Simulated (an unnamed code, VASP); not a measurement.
# Cu15Pd17 (Pd0.52Cu0.48, fcc) in two plane-wave programs, part 2 of 2

One calculation is typed for both programs; each brings its own data sets. How far apart do they land? The cell is invented: As first built, before any earlier steps moved the atoms or strained the cell (in the runner's words): 2x2x2 conventional cells of the Pd type (32 atoms: 15 Cu, 17 Pd); Pd/Cu share their sites, the best of 600 random draws by like-pair counts in two shells; start lattice by linear mixing of the end members' cells; atoms moved at random by 0.02 A. It may not be a known or stable phase. Of the first pair: The structure shown is the start of the unnamed-code relaxation below; VASP solves that cell, so the two are compared at the walk's first step.

VASP 6.6.1 and the unnamed code.

So far. Step 3 (VASP: single point, PBE, start cell, pair 1): The run ends at a pressure of 9.39 GPa, with forces up to 1.6 eV/Å.

## (5) the unnamed code: relaxation, PBE

This run makes the geometry at which the two programs are then compared. The cell compared in this pair holds 444.11 Å³, against 425.11 Å³ for the pair before.

The structure compared here is the end of the unnamed-code relaxation.

This is the run of step 2 again, met here at its other cell.

## (6) VASP: single point, PBE, relaxed cell, pair 2

The same cell, functional, mesh and smearing now go to VASP, with its own data sets.

INCAR

```
SYSTEM = Cu15Pd17
PREC = Accurate
ENCUT = 600
EDIFF = 1E-06
NELM = 120
ISMEAR = 1
SIGMA = 0.15
LREAL = Auto
ALGO = Normal
GGA = PE
NBANDS = 196
LASPH = .TRUE.
LORBIT = 11
LWAVE = .FALSE.
LCHARG = .FALSE.
ISIF = 2
GGA_COMPAT = .FALSE.
KPAR = 4
```

POSCAR

```
Cu15Pd17
1.0
    7.7089010000      0.0055080000      0.0153560000
    0.0055080000      7.7042490000      0.0061910000
    0.0153560000      0.0061910000      7.4776620000
Cu Pd
15 17
Direct
    0.0007200000      0.0012700000      0.0056000000
    0.0106400000      0.2484700000      0.2440900000
    0.2435500000      0.0063100000      0.2467400000
    0.2490400000      0.2541800000      0.0066400000
    0.2512900000      0.2483900000      0.4946100000
    0.0031600000      0.4962300000      0.0065800000
    0.2499300000      0.4905000000      0.2456200000
    0.2501400000      0.4991400000      0.7528900000
    0.4897700000      0.2549700000      0.2466700000
    0.7543600000      0.9953800000      0.2500100000
    0.7478700000      0.0045900000      0.7516400000
    0.4990900000      0.4961100000      0.0094100000
    0.5038100000      0.7445300000      0.2505500000
    0.7495700000      0.5037700000      0.2499500000
    0.7498100000      0.7494500000      0.4976600000
    0.9991100000      0.0051000000      0.4950100000
    0.0057000000      0.2510400000      0.7601600000
    0.2498900000      0.0014100000      0.7553500000
    0.9956200000      0.7491200000      0.2476000000
    0.2541400000      0.7390500000      0.0090200000
    0.0064500000      0.4916300000      0.4923100000
    0.9972800000      0.7500600000      0.7533900000
    0.2518800000      0.7485000000      0.4903700000
    0.4975400000      0.0030300000      0.0179700000
    0.7537000000      0.2507800000      0.0193900000
    0.5013600000      0.0006300000      0.4843100000
    0.4941200000      0.2541600000      0.7555100000
    0.7495400000      0.2494100000      0.4841000000
    0.7458200000      0.7490400000      0.0061700000
    0.4966100000      0.4974100000      0.4875900000
    0.5026900000      0.7487500000      0.7491200000
    0.7504200000      0.4972000000      0.7519000000
```

KPOINTS

```
Automatic mesh
0
Gamma
3 3 3
0 0 0
```

Potentials, in the order of the species: Cu and Pd (PBE family, release 64).

Run with:

```console
$ mpirun -np 4 vasp_std
```

Log:

```text
[... set-up lines as in an earlier step ...]
 entering main loop
       N       E                     dE             d eps       ncg     rms          rms(c)
DAV:   1     0.462492859948E+04    0.46249E+04   -0.15053E+05  5496   0.275E+03
DAV:   2     0.911005556023E+03   -0.37139E+04   -0.35347E+04  5488   0.714E+02
DAV:   3    -0.254462949211E+02   -0.93645E+03   -0.84996E+03  5492   0.303E+02
DAV:   4    -0.161138917784E+03   -0.13569E+03   -0.11200E+03  8452   0.123E+02
[...]
DAV:  19    -0.147257354038E+03    0.12210E-06   -0.58907E-05  7288   0.115E-01    0.162E-02
DAV:  20    -0.147257351910E+03    0.21282E-05   -0.25181E-05  6236   0.790E-02    0.804E-03
DAV:  21    -0.147257351322E+03    0.58758E-06   -0.64149E-06  5208   0.303E-02
   1 F= -.14725735E+03 E0= -.14727123E+03  d E =0.416274E-01
```

OUTCAR, selected parts (step 6):

```text
  Total        0.0867808      0.1072653      0.0726706     -0.0715103     -0.0178069     -0.0460398
  in kB        0.3130746      0.3869755      0.2621699     -0.2579842     -0.0642410     -0.1660955
  external PRESSURE =       0.3207400 kB  Pullay stress =       0.0000000 kB

 POSITION                                       TOTAL-FORCE (eV/Angst)
 -----------------------------------------------------------------------------------
      0.00564      0.00982      0.04189        -0.008761     -0.005760     -0.008264
      0.08714      1.91584      1.82692        -0.014138      0.013271      0.014023
      1.88133      0.05148      1.84882         0.004387     -0.019879      0.007845
      1.92133      1.95968      0.05505         0.014767     -0.001110     -0.026658
      1.94613      1.91810      3.70392        -0.003328     -0.006093      0.019133
      0.02719      3.82314      0.05232        -0.011469      0.003000      0.006221
      1.93316      3.78183      1.84354        -0.011261      0.018166      0.001872
      1.94262      3.85154      5.63679         0.008640     -0.011860     -0.006358
      3.78078      1.96858      1.85361         0.005199     -0.011889      0.005403
      5.82461      7.67436      1.88724        -0.001896     -0.007190      0.003220
      5.77682      0.04414      5.63202         0.004709     -0.002226      0.006310
      3.85031      3.82496      0.08110         0.004389      0.011739     -0.023766
      3.89177      5.74037      1.88587        -0.006595      0.005055     -0.001321
      5.78497      3.88685      1.88367         0.019610      0.001854     -0.000395
[...]
-----------------------------------------------------------------------------------
    total drift:                               -0.001806      0.001478      0.013102

  FREE ENERGIE OF THE ION-ELECTRON SYSTEM (eV)
  ---------------------------------------------------
  free  energy   TOTEN  =      -147.2573513220 eV

  energy  without entropy=     -147.2989786949  energy(sigma->0) =     -147.27122711

[... 1 part as in an earlier step ...]

[... 2 further parts left out ...]
[key lines of the parts left out:]
E-fermi :   8.2532
```

The run ends at a pressure of 0.03 GPa, with forces up to 0.030 eV/Å.

## (7) Differences

What differs besides the data sets and the points named for the pairs above, as far as they apply: the data sets hold 591 valence electrons in the unnamed code (on its default PAW (the set named soft_2) files) and 335 in VASP; the cutoff is 420 eV in the unnamed code and 600 eV in VASP (PREC = Accurate, projectors in real space); the unnamed code's pressure holds a Pulay correction, VASP's none. Total energies have different zeros and are not compared.

Both answers:

```
      quantity  unnamed  VASP  difference
pressure (GPa)   -0.02  0.03       -0.05
```

The largest component of a force difference here is 17 meV/Å.

## (8) What came out

```json
{
 "r.m.s. force difference (single point, PBE, start cell, pair 1)": "2.0 % of the r.m.s. force",
 "difference in pressure (single point, PBE, relaxed cell, pair 2)": "-0.049 GPa",
 "r.m.s. force difference (single point, PBE, relaxed cell, pair 2)": "6.9 meV/Å"
}
```

**Reading.** The r.m.s. force difference is 2.0 % of the r.m.s. force (single point, PBE, start cell, pair 1), within the 3 % picked in this series as the mark of a large difference. The data sets hold unlike numbers of valence electrons (591 in the unnamed code and 335 in VASP), so part of the differences may come from the potentials. Such differences can come from data sets, numerical settings and the points named under the comparisons, not from the functional's error against experiment.

[Lines on the potential files, build, host, timing and source positions are cut from VASP's logs without a mark.]

[Logs are printed without paths, hosts, clocks, repeated set-up lines and the standing remarks that a program may print on its own settings, such as how far it seeks lower states.]

[Hosts, paths, dates, database ids (printed as entryN), source tags and the programs' standing remarks are cut or masked in the printed files.]

[VASP runs that did not converge can be left out without a line of their own.]
